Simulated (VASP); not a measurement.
# CdS (F-43m) in VASP: notebook

Aim: see how the results for CdS move with the level of theory and the settings. Levels: HF, HSE06. Tasks: single point.

Program: VASP 6.6.1. These are calculated values, not measurements. Logs are shortened: lines on timing, memory, paths and dates and some standing lists are left out, and cuts for length are marked.

## Step 1: The cell of the first run

It takes space group F-43m (No. 216, cubic). Conventional cell: a = 5.833 Å, b = 5.833 Å, c = 5.833 Å, α = 90.00°, β = 90.00°, γ = 90.00°. Within 3.3 Å of Cd (site symmetry -43m) lie 4 S at 2.53 Å. Within 3.3 Å of S (site symmetry -43m) lie 4 Cd at 2.53 Å.

## Step 2: Single point, HF

Input file POSCAR:

```
CdS
1.0
    0.0000000000      2.9165000000      2.9165000000
    2.9165000000      0.0000000000      2.9165000000
    2.9165000000      2.9165000000      0.0000000000
Cd S
1 1
Direct
    0.0000000000      0.0000000000      0.0000000000
    0.2500000000      0.2500000000      0.2500000000
```

Input file INCAR.step1:

```
PREC     = Accurate       # precision mode
ENCUT    = 520            # plane-wave cutoff, eV
EDIFF    = 1E-5           # SCF threshold, eV
ISMEAR   = 0              # smearing method
SIGMA    = 0.01           # smearing width, eV
LREAL    = F              # projectors in reciprocal space
LASPH    = T              # aspherical terms in the spheres
NELM     = 100            # most SCF steps
ALGO     = Normal         # electronic algorithm
ISIF     = 2              # what is computed and relaxed
LWAVE    = T              # write WAVECAR
GGA      = PE             # functional
NBANDS   = 16             # bands
LUSENCCL = F
```

Input file INCAR.step2:

```
PREC     = Accurate       # precision mode
ENCUT    = 520            # plane-wave cutoff, eV
EDIFF    = 1E-7           # SCF threshold, eV
ISMEAR   = 0              # smearing method
SIGMA    = 0.01           # smearing width, eV
LREAL    = F              # projectors in reciprocal space
LASPH    = T              # aspherical terms in the spheres
NELM     = 100            # most SCF steps
ALGO     = Normal         # electronic algorithm
ISIF     = 2              # what is computed and relaxed
LWAVE    = F              # write WAVECAR
LCHARG   = T              # write CHGCAR
GGA      = PE             # functional
LHFCALC  = T              # exact exchange
AEXX     = 1.0            # exact-exchange fraction
ALDAC    = 0.0          
AGGAC    = 0.0          
PRECFOCK = Normal       
LELF     = T              # ELF
LVHAR    = T            
ISTART   = 1            
NBANDS   = 16             # bands
LUSENCCL = F
```

Input file KPOINTS:

```
regular mesh
0
Gamma
  4 4 4
```

Potentials or basis: VASP PAW PBE potentials, release 64 (Cd, S).

Command:

```console
$ cat potpaw_PBE.64/Cd/POTCAR potpaw_PBE.64/S/POTCAR > POTCAR
$ cp INCAR.step1 INCAR
$ mpirun -np 1 vasp_std > vasp.out
$ cp INCAR.step2 INCAR
$ mpirun -np 1 vasp_std > vasp.out
```

OUTCAR:

```text
PREC = Accurate
   ENCUT = 520
   EDIFF = 1E-7
   ISMEAR = 0
   LREAL = F
   LASPH = T
   NELM = 100
   ISIF = 2
   GGA = PE
   LHFCALC = T
   AEXX = 1.0
   PRECFOCK = Normal
   ISTART = 1

 ion  position               nearest neighbor table
   1  0.000  0.000  0.000-   2 2.53   2 2.53   2 2.53   2 2.53
   2  0.250  0.250  0.250-   1 2.53   1 2.53   1 2.53   1 2.53

  LATTYP: Found a face centered cubic cell.
 ALAT       =     5.8330000000

  Lattice vectors:

 A1 = (   0.0000000000,   2.9165000000,   2.9165000000)
 A2 = (   2.9165000000,   0.0000000000,   2.9165000000)
 A3 = (   2.9165000000,   2.9165000000,   0.0000000000)

Analysis of symmetry for initial positions (statically):
=====================================================================
 Subroutine PRICEL returns:
 Original cell was already a primitive cell.

 Routine SETGRP: Setting up the symmetry group for a
 face centered cubic supercell.

 Subroutine GETGRP returns: Found 24 space group operations
 (whereof 24 operations were pure point group operations)
 out of a pool of 48 trial point group operations.

The static configuration has the point symmetry T_d .

Analysis of symmetry for dynamics (positions and initial velocities):
=====================================================================
 Subroutine PRICEL returns:
 Original cell was already a primitive cell.

 Routine SETGRP: Setting up the symmetry group for a
 face centered cubic supercell.

 Subroutine GETGRP returns: Found 24 space group operations
 (whereof 24 operations were pure point group operations)
 out of a pool of 48 trial point group operations.

The dynamic configuration has the point symmetry T_d .

 Subroutine INISYM returns: Found 24 space group operations
 (whereof 24 operations are pure point group operations),
 and found     1 'primitive' translations

----------------------------------------------------------------------------------------

                                     Primitive cell

  volume of cell :      49.6153

  direct lattice vectors                    reciprocal lattice vectors
[... 72 lines left out ...]
   EDIFFG = 0.1E-05   stopping-criterion for IOM
   NSW    =      0    number of steps for IOM
   IBRION =     -1    ionic relax: 0-MD 1-quasi-New 2-CG
   NFREE  =      0    steps in history (QN), initial steepest desc. (CG)
   ISIF   =      2    stress and relaxation
   ISYM   =      3    0-nonsym 1-usesym 2-fastsym
   POTIM  = 0.5000    time-step for ionic-motion
   TEBEG  =    0.0;   TEEND  =   0.0 temperature during run
   PSTRESS=    0.0 pullay stress
   NELECT =      18.0000    total number of electrons
   NUPDOWN=      -1.0000    fix difference up-down
   EMIN   =  10.00;   EMAX   =-10.00  energy-range for DOS
   EFERMI =   0.00;   METHOD = LEGACY
   ISMEAR =     0;   SIGMA  =   0.01  broadening in eV -4-tet -1-fermi 0-gaus
   EFERMI_NEDOS =   21; number of points for ismear=-14 and -15
   IALGO  =     38    algorithm
   IMIX   =      1    mixing-type and parameters
     AMIX     =   0.40;   BMIX     =  1.00
     AMIX_MAG =   1.60;   BMIX_MAG =  1.00
  volume/ion in A,a.u.               =      24.81       167.41
  Fermi-wavevector in a.u.,A,eV,Ry     =   1.167599  2.206442 18.548649  1.363287
  Thomas-Fermi vector in A             =   2.304097
   LORBIT       =      0    0 simple, 1 ext, 2 COOP (PROOUT), +10 PAW based schemes
   GGA     = PE    functional components
   LHFCALC =     T    Hartree Fock is set to
   PRECFOCK=normal    Normal, Fast or Accurate (Low or Medium for compatibility)
   ENCUT4O =  -1.0   cutoff for four orbital integrals eV
   NKREDX  =     1    reduce k-point grid by
   NKREDY  =     1    reduce k-point grid by
   NKREDZ  =     1    reduce k-point grid by
   AEXX    =    1.0000 exact exchange contribution
   HFSCREEN=    0.0000 screening length (either q_TF or 0.3 A-1)
   HFSCREENC=   0.0000 screening length for correlation (either q_TF or 0.3 A-1)
   ENCUTFOCK=  -1.0 apply spherical cutoff to Coloumb kernel
   IVDW    =     0    specifies the selected vdW correction
   LEPSILON=     F    determine dielectric tensor
   LRPA    =     F    only Hartree local field effects (RPA)
 non-spin polarized calculation
 Gauss-broadening in eV      SIGMA  =   0.01
  energy-cutoff  :      520.00
  volume of cell :       49.62
 maximum number of plane-waves:      1363
 NGX is ok and might be reduce to    32
  NGX = 24; NGY = 24; NGZ = 24

 number of electron      18.0000005 magnetization

 Free energy of the ion-electron system (eV)
  ---------------------------------------------------
  ext. energy  EPLUGINS =         0.00000000
  ---------------------------------------------------
  free energy    TOTEN  =       -12.79252658 eV

  energy without entropy =      -12.79252658  energy(sigma->0) =      -12.79252658

 E-fermi :  -1.5759     XC(G=0):   0.0000

 val. band max:       -1.7283743047   @ k =   0.0000   0.0000   0.0000
 cond. band min:       6.9144235442   @ k =   0.0000   0.0000   0.0000
 fundamental gap:      8.6427978489
 Fermi energy:        -1.5758691160

 k-point     1 :       0.0000    0.0000    0.0000
  band No.  band energies     occupation
      1     -18.7815      2.00000
      2     -13.8288      2.00000
      3     -13.8288      2.00000
      4     -13.8288      2.00000
      5     -13.3111      2.00000
      6     -13.3111      2.00000
[... 129 lines left out ...]
      3     -13.5604      2.00000
      4     -13.3687      2.00000
      5     -13.3040      2.00000
      6     -12.4865      2.00000
[... 8 lines left out ...]
     15      20.0324      0.00000
     16      21.0203      0.00000

------------------------ aborting loop because EDIFF is reached ----------------------------------------

  FORCE on cell =-STRESS in cart. coord.  units (eV):
  Direction    XX          YY          ZZ          XY          YZ          ZX
  --------------------------------------------------------------------------------------
  -------------------------------------------------------------------------------------
  Total        2.1600794      2.1600794      2.1600794      0.0000000     -0.0000000      0.0000000
  in kB       69.7532351     69.7532351     69.7532351      0.0000000     -0.0000000      0.0000000
  external PRESSURE =      69.7532351 kB  Pullay stress =       0.0000000 kB

 VOLUME and BASIS-vectors are now :
 -----------------------------------------------------------------------------
  energy-cutoff  :      520.00
  volume of cell :       49.62
      direct lattice vectors                 reciprocal lattice vectors
     0.000000000  2.916500000  2.916500000    -0.171438368  0.171438368  0.171438368
     2.916500000  0.000000000  2.916500000     0.171438368 -0.171438368  0.171438368
     2.916500000  2.916500000  0.000000000     0.171438368  0.171438368 -0.171438368

 POSITION                                       TOTAL-FORCE (eV/Angst)
 -----------------------------------------------------------------------------------
      0.00000      0.00000      0.00000         0.000000      0.000000      0.000000
      1.45825      1.45825      1.45825        -0.000000     -0.000000     -0.000000
 -----------------------------------------------------------------------------------
    total drift:                                0.000004      0.000007      0.000003

  FREE ENERGIE OF THE ION-ELECTRON SYSTEM (eV)
  ---------------------------------------------------
  free  energy   TOTEN  =       -12.7925265846 eV

  energy  without entropy=      -12.7925265846  energy(sigma->0) =      -12.79252658
```

OUTCAR.step1:

```text
PREC = Accurate
   ENCUT = 520
   EDIFF = 1E-5
   ISMEAR = 0
   LREAL = F
   LASPH = T
[... 354 lines left out ...]
 -----------------------------------------------------------------------------------
      0.00000      0.00000      0.00000         0.000000      0.000000      0.000000
      1.45825      1.45825      1.45825        -0.000000     -0.000000     -0.000000
 -----------------------------------------------------------------------------------
    total drift:                               -0.000000     -0.000000     -0.000000

  FREE ENERGIE OF THE ION-ELECTRON SYSTEM (eV)
  ---------------------------------------------------
  free  energy   TOTEN  =        -6.0879073016 eV

  energy  without entropy=       -6.0879073016  energy(sigma->0) =       -6.08790730
```

OSZICAR.step1:

```text
N       E                     dE             d eps       ncg     rms          rms(c)
DAV:   1     0.112169938688E+03    0.11217E+03   -0.91852E+03   280   0.103E+03
DAV:   2    -0.246397347312E+01   -0.11463E+03   -0.10872E+03   312   0.261E+02
DAV:   3    -0.662085029147E+01   -0.41569E+01   -0.41508E+01   312   0.507E+01
DAV:   4    -0.664672734327E+01   -0.25877E-01   -0.25874E-01   360   0.399E+00
DAV:   5    -0.664707678201E+01   -0.34944E-03   -0.34944E-03   272   0.433E-01    0.811E+00
DAV:   6    -0.610815882695E+01    0.53892E+00   -0.83455E-01   368   0.116E+01    0.653E+00
DAV:   7    -0.608719380575E+01    0.20965E-01   -0.20947E-01   304   0.312E+00    0.317E+00
DAV:   8    -0.608777113404E+01   -0.57733E-03   -0.19901E-02   280   0.179E+00    0.318E-01
DAV:   9    -0.608770136700E+01    0.69767E-04   -0.24628E-03   280   0.738E-01    0.603E-02
DAV:  10    -0.608782363318E+01   -0.12227E-03   -0.27206E-04   288   0.180E-01    0.689E-02
DAV:  11    -0.608791706621E+01   -0.93433E-04   -0.15078E-04   264   0.101E-01    0.220E-02
DAV:  12    -0.608790730164E+01    0.97646E-05   -0.30736E-05   328   0.737E-02
   1 F= -.60879073E+01 E0= -.60879073E+01  d E =-.831755E-45
```

Run time: 10 min. Hardware: 1 × NVIDIA H100 80GB with 1 thread of Intel Xeon Platinum 8481C at 2.70GHz (Sapphire Rapids), shared host; peak memory 1.2 GiB.

Results:

```
Free energy            : -12.7925 eV
Pressure               : 7.0 GPa
Band gap on the k mesh : 8.64 eV
```

Levels at points of the mesh, in eV from the valence-band top:
```tsv
k point	band 5	band 6	band 7	band 8	band 9	band 10	band 11	band 12	band 13	band 14
(0.00, 0.00, 0.00)	-11.58	-11.58	0.00	0.00	0.00	8.64	14.56	14.56	14.56	20.04
(0.50, 0.00, 0.00)	-11.56	-11.07	-5.47	-0.94	-0.94	10.77	14.87	14.87	15.41	19.43
(0.50, 0.50, 0.00)	-11.51	-10.93	-4.90	-2.36	-2.36	10.43	12.12	17.88	19.97	19.97
```

Caveat: the k points lie up to 0.47 Å⁻¹ apart; the PAW data sets were made with another functional, which shifts forces and pressure a little.

## Step 3: Single point, HSE06

This run uses another cell than the first one, of 26.03 Å³/atom.

Input file POSCAR:

```
CdS
1.0
    0.0000000000      2.9635407165      2.9635407165
    2.9635407165      0.0000000000      2.9635407165
    2.9635407165      2.9635407165      0.0000000000
Cd S
1 1
Direct
    0.0000000000      0.0000000000      0.0000000000
    0.2500000000      0.2500000000      0.2500000000
```

Input file INCAR.step1:

```
SYSTEM = CdS
ALGO = Normal
EDIFF = 1E-5
ENCUT = 520
GGA = PE
ISIF = 2
ISMEAR = 0
LASPH = .True.
LCHARG = .False.
LREAL = .False.
LUSENCCL = .False.
LWAVE = .True.
NBANDS = 16
NELM = 80
PREC = Accurate
SIGMA = 0.01
```

Input file INCAR.step2:

```
SYSTEM = CdS
ALGO = Normal
EDIFF = 1E-6
ENCUT = 520
GGA = PE
HFSCREEN = 0.2079
ISIF = 2
ISMEAR = 0
ISTART = 1
LASPH = .True.
LCHARG = .False.
LHFCALC = .True.
LREAL = .False.
LUSENCCL = .False.
LWAVE = .False.
NBANDS = 16
NELM = 80
PREC = Accurate
PRECFOCK = Normal
SIGMA = 0.01
```

Input file KPOINTS:

```
k-points
0
Gamma
  4 4 4
  0 0 0
```

Potentials or basis: VASP PAW PBE potentials, release 64 (Cd, S).

Command:

```console
$ cat potpaw_PBE.64/Cd/POTCAR potpaw_PBE.64/S/POTCAR > POTCAR
$ cp INCAR.step1 INCAR
$ mpirun -np 1 vasp_std > vasp.out
$ cp INCAR.step2 INCAR
$ mpirun -np 1 vasp_std > vasp.out
```

Wall time 7.2 min (1 × NVIDIA H100 80GB with 1 thread of Intel Xeon Platinum 8481C at 2.70GHz (Sapphire Rapids), shared host); peak memory 1.1 GiB.

The run converged. Its results:

| Quantity | Value |
| --- | --- |
| Free energy | -7.5965 eV |
| Pressure | -0.8 GPa |
| Band gap on the k mesh | 2.06 eV |

Levels at points of the mesh, in eV from the valence-band top:
```csv
k point,band 7,band 8,band 9,band 10,band 11,band 12
"(0.00, 0.00, 0.00)",0.00,0.00,0.00,2.06,7.70,7.70
"(0.50, 0.00, 0.00)",-4.39,-0.73,-0.73,4.03,8.13,8.13
"(0.50, 0.50, 0.00)",-3.99,-1.84,-1.84,4.52,5.40,10.32
```

Caveat: the k points lie up to 0.46 Å⁻¹ apart; the PAW data sets were made with another functional, which shifts forces and pressure a little.
